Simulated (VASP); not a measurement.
# MnSe (Fm-3m) in VASP: further runs

Runs on MnSe. Level: PBE. Tasks: single point.

All numbers are computed with VASP 6.6.1; they aren't measurements. Logs are shortened: lines on timing, memory, paths and dates and some standing lists are left out, and cuts for length are marked.

## (1) The crystal as given

It takes space group Fm-3m (No. 225, cubic). The conventional cell has a = 5.440 Å, b = 5.440 Å, c = 5.440 Å, α = 90.00°, β = 90.00°, γ = 90.00°. Mn (site symmetry m-3m) has 6 Se at 2.72 Å as nearest neighbours. Se (site symmetry m-3m) has 6 Mn at 2.72 Å as nearest neighbours.

## (2) Single point, PBE, collinear spin, typed start

Contents of INCAR:

```
SYSTEM = MnSe
PREC = Accurate
ENCUT = 520
EDIFF = 1E-6
ISMEAR = 0
SIGMA = 0.05
LREAL = .FALSE.
LASPH = .TRUE.
NELM = 150
ALGO = Fast
ISIF = 2
LWAVE = .FALSE.
LCHARG = .TRUE.
ISPIN = 2
MAGMOM = 5 0
LORBIT = 11
LMAXMIX = 4
GGA = PE
LELF = .TRUE.
LVHAR = .TRUE.
NBANDS = 20
```

Contents of KPOINTS:

```
regular mesh
0
G
  12 12 12
  0 0 0
```

Contents of POSCAR:

```
MnSe
1.0
    0.0000000000      2.7200000000      2.7200000000
    2.7200000000      0.0000000000      2.7200000000
    2.7200000000      2.7200000000      0.0000000000
Mn Se
1 1
Direct
    0.0000000000      0.0000000000      0.0000000000
    0.5000000000      0.5000000000      0.5000000000
```

Potentials or basis: VASP PAW PBE potentials, release 64 (Mn_pv, Se).

The run is started by

```console
> cat potpaw_PBE.64/Mn_pv/POTCAR potpaw_PBE.64/Se/POTCAR > POTCAR
> mpirun -np 1 vasp_std > vasp.out
```

OUTCAR:

```text
SYSTEM = MnSe
   PREC = Accurate
   ENCUT = 520
   EDIFF = 1E-6
   ISMEAR = 0
   LREAL = .FALSE.
   LASPH = .TRUE.
   NELM = 150
   ISIF = 2
   ISPIN = 2
   LORBIT = 11
   GGA = PE

 ion  position               nearest neighbor table
   1  0.000  0.000  0.000-   2 2.72   2 2.72   2 2.72   2 2.72   2 2.72   2 2.72
   2  0.500  0.500  0.500-   1 2.72   1 2.72   1 2.72   1 2.72   1 2.72   1 2.72

  LATTYP: Found a face centered cubic cell.
 ALAT       =     5.4400000000

  Lattice vectors:

 A1 = (   0.0000000000,   2.7200000000,   2.7200000000)
 A2 = (   2.7200000000,   0.0000000000,   2.7200000000)
 A3 = (   2.7200000000,   2.7200000000,   0.0000000000)

Analysis of symmetry for initial positions (statically):
=====================================================================
 Subroutine PRICEL returns:
 Original cell was already a primitive cell.

 Routine SETGRP: Setting up the symmetry group for a
 face centered cubic supercell.

 Subroutine GETGRP returns: Found 48 space group operations
 (whereof 48 operations were pure point group operations)
 out of a pool of 48 trial point group operations.

The static configuration has the point symmetry O_h .

Analysis of symmetry for dynamics (positions and initial velocities):
=====================================================================
 Subroutine PRICEL returns:
 Original cell was already a primitive cell.

 Routine SETGRP: Setting up the symmetry group for a
 face centered cubic supercell.

 Subroutine GETGRP returns: Found 48 space group operations
 (whereof 48 operations were pure point group operations)
 out of a pool of 48 trial point group operations.

The dynamic configuration has the point symmetry O_h .

Analysis of structural, dynamic, and magnetic symmetry:
=====================================================================
 Subroutine PRICEL returns:
 Original cell was already a primitive cell.

 Routine SETGRP: Setting up the symmetry group for a
 face centered cubic supercell.

 Subroutine GETGRP returns: Found 48 space group operations
 (whereof 48 operations were pure point group operations)
 out of a pool of 48 trial point group operations.

The overall configuration has the point symmetry O_h .

 Subroutine INISYM returns: Found 48 space group operations
 (whereof 48 operations are pure point group operations),
 and found     1 'primitive' translations

----------------------------------------------------------------------------------------

                                     Primitive cell

  volume of cell :      40.2473

  direct lattice vectors                    reciprocal lattice vectors
     0.000000000  2.720000000  2.720000000    -0.183823529  0.183823529  0.183823529
     2.720000000  0.000000000  2.720000000     0.183823529 -0.183823529  0.183823529
     2.720000000  2.720000000  0.000000000     0.183823529  0.183823529 -0.183823529

  length of vectors
     3.846660890  3.846660890  3.846660890     0.318391693  0.318391693  0.318391693

  position of ions in fractional coordinates (direct lattice)
     0.000000000  0.000000000  0.000000000
     0.500000000  0.500000000  0.500000000

  ion indices of the primitive-cell ions
   primitive index   ion index
                 1           1
                 2           2

----------------------------------------------------------------------------------------

 KPOINTS: regular mesh

Automatic generation of k-mesh.
 Grid dimensions read from file:
 generate k-points for:   12   12   12

 Generating k-lattice:

  Cartesian coordinates                     Fractional coordinates (reciprocal lattice)
    -0.015318627  0.015318627  0.015318627     0.083333333  0.000000000  0.000000000
     0.015318627 -0.015318627  0.015318627     0.000000000  0.083333333  0.000000000
     0.015318627  0.015318627 -0.015318627     0.000000000  0.000000000  0.083333333

  Length of vectors
     0.026532641  0.026532641  0.026532641

  Shift w.r.t. Gamma in fractional coordinates (k-lattice)
     0.000000000  0.000000000  0.000000000

 Subroutine IBZKPT returns following result:
 ===========================================

 Found     72 irreducible k-points:

 Following reciprocal coordinates:
            Coordinates               Weight
  0.000000  0.000000  0.000000      1.000000
  0.083333  0.000000  0.000000      8.000000
  0.166667  0.000000  0.000000      8.000000
  0.250000  0.000000  0.000000      8.000000
  0.333333  0.000000  0.000000      8.000000
  0.416667  0.000000  0.000000      8.000000
[... 16 lines left out ...]
  0.500000  0.166667  0.000000     24.000000
 -0.416667  0.166667  0.000000     24.000000
 [... further k-points ...]
   k-points           NKPTS =     72   k-points in BZ     NKDIM =     72   number of bands    NBANDS=     20
   number of dos      NEDOS =    301   number of ions     NIONS =      2
   total plane-waves  NPLWV =  27000
   dimension x,y,z NGX =    30 NGY =   30 NGZ =   30
   dimension x,y,z NGXF=    60 NGYF=   60 NGZF=   60
   ions per type =               1   1
   NGX,Y,Z   is equivalent  to a cutoff of  12.97, 12.97, 12.97 a.u.
   NGXF,Y,Z  is equivalent  to a cutoff of  25.93, 25.93, 25.93 a.u.
 SYSTEM =  MnSe
   PREC   = accura    normal or accurate (medium, high low for compatibility)
   ISTART =      0    job   : 0-new  1-cont  2-samecut
   ICHARG =      2    charge: 1-file 2-atom 10-const
   ISPIN  =      2    spin polarized calculation?
   LNONCOLLINEAR =      F non collinear calculations
   LSORBIT =      F    spin-orbit coupling
   LASPH  =      T    aspherical Exc in radial PAW
   ENCUT  =  520.0 eV  38.22 Ry    6.18 a.u.   7.15  7.15  7.15*2*pi/ulx,y,z
   NELM   =    150;   NELMIN=  2; NELMDL= -5     # of ELM steps
   EDIFF  = 0.1E-05   stopping-criterion for ELM
   LREAL  =      F    real-space projection
   EDIFFG = 0.1E-04   stopping-criterion for IOM
   NSW    =      0    number of steps for IOM
   IBRION =     -1    ionic relax: 0-MD 1-quasi-New 2-CG
   NFREE  =      0    steps in history (QN), initial steepest desc. (CG)
   ISIF   =      2    stress and relaxation
   ISYM   =      2    0-nonsym 1-usesym 2-fastsym
   POTIM  = 0.5000    time-step for ionic-motion
   TEBEG  =    0.0;   TEEND  =   0.0 temperature during run
   PSTRESS=    0.0 pullay stress
   NELECT =      19.0000    total number of electrons
   NUPDOWN=      -1.0000    fix difference up-down
   EMIN   =  10.00;   EMAX   =-10.00  energy-range for DOS
   EFERMI =   0.00;   METHOD = LEGACY
   ISMEAR =     0;   SIGMA  =   0.05  broadening in eV -4-tet -1-fermi 0-gaus
   EFERMI_NEDOS =   21; number of points for ismear=-14 and -15
   IALGO  =     68    algorithm
   IMIX   =      4    mixing-type and parameters
     AMIX     =   0.40;   BMIX     =  1.00
     AMIX_MAG =   1.60;   BMIX_MAG =  1.00
  volume/ion in A,a.u.               =      20.12       135.80
  Fermi-wavevector in a.u.,A,eV,Ry     =   1.274717  2.408866 22.108155  1.624904
  Thomas-Fermi vector in A             =   2.407469
   LORBIT       =     11    0 simple, 1 ext, 2 COOP (PROOUT), +10 PAW based schemes
   GGA     = PE    functional components
   LHFCALC =     F    Hartree Fock is set to
   AEXX    =    0.0000 exact exchange contribution
   IVDW    =     0    specifies the selected vdW correction
   LEPSILON=     F    determine dielectric tensor
   LRPA    =     F    only Hartree local field effects (RPA)
 spin polarized calculation
 RMM-DIIS sequential band-by-band and
 Gauss-broadening in eV      SIGMA  =   0.05
  energy-cutoff  :      520.00
  volume of cell :       40.25
 maximum number of plane-waves:      1106
 NGX is ok and might be reduce to    30
   NGX = 15   NGY = 15   NGZ = 15

 number of electron      19.0000015 magnetization       4.7548866

 Free energy of the ion-electron system (eV)
  ---------------------------------------------------
  ext. energy  EPLUGINS =         0.00000000
  ---------------------------------------------------
  free energy    TOTEN  =       -13.16363810 eV

  energy without entropy =      -13.16233976  energy(sigma->0) =      -13.16298893

 E-fermi :   5.6838     XC(G=0): -10.3588

 val. band max:        5.6696060415   @ k =   0.4167   0.0833   0.0000
 cond. band min:       5.6960043209   @ k =   0.1667   0.1667   0.0000
 fundamental gap:      0.0263982794
 Fermi energy:         5.6838368813

 spin component 1

 k-point     1 :       0.0000    0.0000    0.0000
  band No.  band energies     occupation
      1     -45.1599      1.00000
      2     -45.1599      1.00000
      3     -45.1599      1.00000
      4      -8.8267      1.00000
      5       2.2109      1.00000
      6       2.2109      1.00000
[... 12 lines left out ...]
     19      16.1493      0.00000
     20      16.1494      0.00000

 k-point     2 :       0.0833    0.0000    0.0000
  band No.  band energies     occupation
      1     -45.1602      1.00000
      2     -45.1600      1.00000
      3     -45.1600      1.00000
      4      -8.7640      1.00000
      5       2.1135      1.00000
      6       2.1384      1.00000
[... 12 lines left out ...]
     19      15.6691      0.00000
     20      16.6211      0.00000

 k-point     3 :       0.1667    0.0000    0.0000
  band No.  band energies     occupation
      1     -45.1610      1.00000
      2     -45.1601      1.00000
      3     -45.1601      1.00000
      4      -8.5840      1.00000
      5       1.6229      1.00000
      6       1.8328      1.00000
[... 12 lines left out ...]
     19      15.5331      0.00000
     20      18.2995      0.00000

 k-point     4 :       0.2500    0.0000    0.0000
  band No.  band energies     occupation
      1     -45.1621      1.00000
      2     -45.1602      1.00000
      3     -45.1602      1.00000
      4      -8.3139      1.00000
      5       0.6982      1.00000
      6       1.5068      1.00000
[... 429 lines left out ...]
 k-point    23 :       0.5000    0.1667    0.0000
  band No.  band energies     occupation
      1     -45.1638      1.00000
      2     -45.1611      1.00000
      3     -45.1608      1.00000
      4      -7.6209      1.00000
      5      -0.6810      1.00000
      6       0.9203      1.00000
[... 12 lines left out ...]
     19      18.8732      0.00000
     20      20.2411      0.00000

 k-point    24 :      -0.4167    0.1667    0.0000
  band No.  band energies     occupation
      1     -45.1639      1.00000
      2     -45.1613      1.00000
      3     -45.1607      1.00000
      4      -7.5892      1.00000
      5      -0.7553      1.00000
      6       0.9220      1.00000
[... 12 lines left out ...]
     19      18.2958      0.00000
     20      20.9055      0.00000

 [... further k-points ...]

 spin component 2

 k-point     1 :       0.0000    0.0000    0.0000
  band No.  band energies     occupation
      1     -40.6235      1.00000
      2     -40.6235      1.00000
      3     -40.6235      1.00000
      4      -8.5895      1.00000
      5       4.4168      1.00000
      6       4.4168      1.00000
[... 12 lines left out ...]
     19      17.7257      0.00000
     20      17.7257      0.00000

 k-point     2 :       0.0833    0.0000    0.0000
  band No.  band energies     occupation
      1     -40.6239      1.00000
      2     -40.6235      1.00000
      3     -40.6235      1.00000
      4      -8.5299      1.00000
      5       3.7802      1.00000
      6       4.1713      1.00000
[... 12 lines left out ...]
     19      16.7050      0.00000
     20      17.9129      0.00000

 k-point     3 :       0.1667    0.0000    0.0000
  band No.  band energies     occupation
      1     -40.6250      1.00000
      2     -40.6236      1.00000
      3     -40.6236      1.00000
      4      -8.3594      1.00000
      5       2.6154      1.00000
      6       3.7166      1.00000
[... 12 lines left out ...]
     19      16.5817      0.00000
     20      19.0104      0.00000

 k-point     4 :       0.2500    0.0000    0.0000
  band No.  band energies     occupation
      1     -40.6265      1.00000
      2     -40.6238      1.00000
      3     -40.6238      1.00000
      4      -8.1051      1.00000
      5       1.4524      1.00000
      6       3.2876      1.00000
[... 429 lines left out ...]
 k-point    23 :       0.5000    0.1667    0.0000
  band No.  band energies     occupation
      1     -40.6290      1.00000
      2     -40.6251      1.00000
      3     -40.6246      1.00000
      4      -7.4533      1.00000
      5      -0.0208      1.00000
      6       2.1858      1.00000
[... 12 lines left out ...]
     19      19.4851      0.00000
     20      20.7901      0.00000

 k-point    24 :      -0.4167    0.1667    0.0000
  band No.  band energies     occupation
      1     -40.6290      1.00000
      2     -40.6253      1.00000
      3     -40.6244      1.00000
      4      -7.4252      1.00000
      5      -0.0845      1.00000
      6       2.1143      1.00000
[... 12 lines left out ...]
     19      19.0994      0.00000
     20      21.3558      0.00000

 [... further k-points ...]
[... 5 lines left out ...]
  --------------------------------------------------------------------------------------
  -------------------------------------------------------------------------------------
  Total       -0.2329970     -0.2329970     -0.2329970      0.0000000      0.0000000      0.0000000
  in kB       -9.2752177     -9.2752177     -9.2752177      0.0000000      0.0000000      0.0000000
  external PRESSURE =      -9.2752177 kB  Pullay stress =       0.0000000 kB

 VOLUME and BASIS-vectors are now :
 -----------------------------------------------------------------------------
  energy-cutoff  :      520.00
  volume of cell :       40.25
      direct lattice vectors                 reciprocal lattice vectors
     0.000000000  2.720000000  2.720000000    -0.183823529  0.183823529  0.183823529
     2.720000000  0.000000000  2.720000000     0.183823529 -0.183823529  0.183823529
     2.720000000  2.720000000  0.000000000     0.183823529  0.183823529 -0.183823529

 POSITION                                       TOTAL-FORCE (eV/Angst)
 -----------------------------------------------------------------------------------
      0.00000      0.00000      0.00000        -0.000000      0.000000      0.000000
      2.72000      2.72000      2.72000         0.000000     -0.000000     -0.000000
 -----------------------------------------------------------------------------------
    total drift:                               -0.000000      0.000000      0.000000

  FREE ENERGIE OF THE ION-ELECTRON SYSTEM (eV)
  ---------------------------------------------------
  free  energy   TOTEN  =       -13.1636381041 eV

  energy  without entropy=      -13.1623397637  energy(sigma->0) =      -13.16298893

 total charge

# of ion       s       p       d       tot
------------------------------------------
    1        0.220   6.155   4.928  11.304
    2        1.447   2.398   0.032   3.877
--------------------------------------------------
tot          1.667   8.553   4.960  15.180

 magnetization (x)

# of ion       s       p       d       tot
------------------------------------------
    1        0.056   0.042   4.182   4.280
    2        0.025   0.069   0.015   0.109
--------------------------------------------------
tot          0.081   0.111   4.197   4.389
```

Run time: 96 s. Hardware: 1 thread of Intel Xeon Platinum 8488C (Sapphire Rapids), shared host; peak memory 0.24 GiB.

What came out:

```yaml
Free_energy: -13.1636 eV
Pressure: -0.9 GPa
Band_gap_on_the_k_mesh: none (metal or under the smearing width)
Net_moment: 4.75 μB per cell
Site_moments: Mn +4.28; Se +0.11 μB
Valence_electrons_inside_the_program's_atomic_spheres: Mn 11.30; Se 3.88
```

Caveat: a cell with one magnetic atom can't hold antiferromagnetic order, which such compounds often take; semilocal functionals often make such compounds metallic where correlation or magnetic order opens a gap, which also shifts bond lengths.

[end of part 1 of 2]
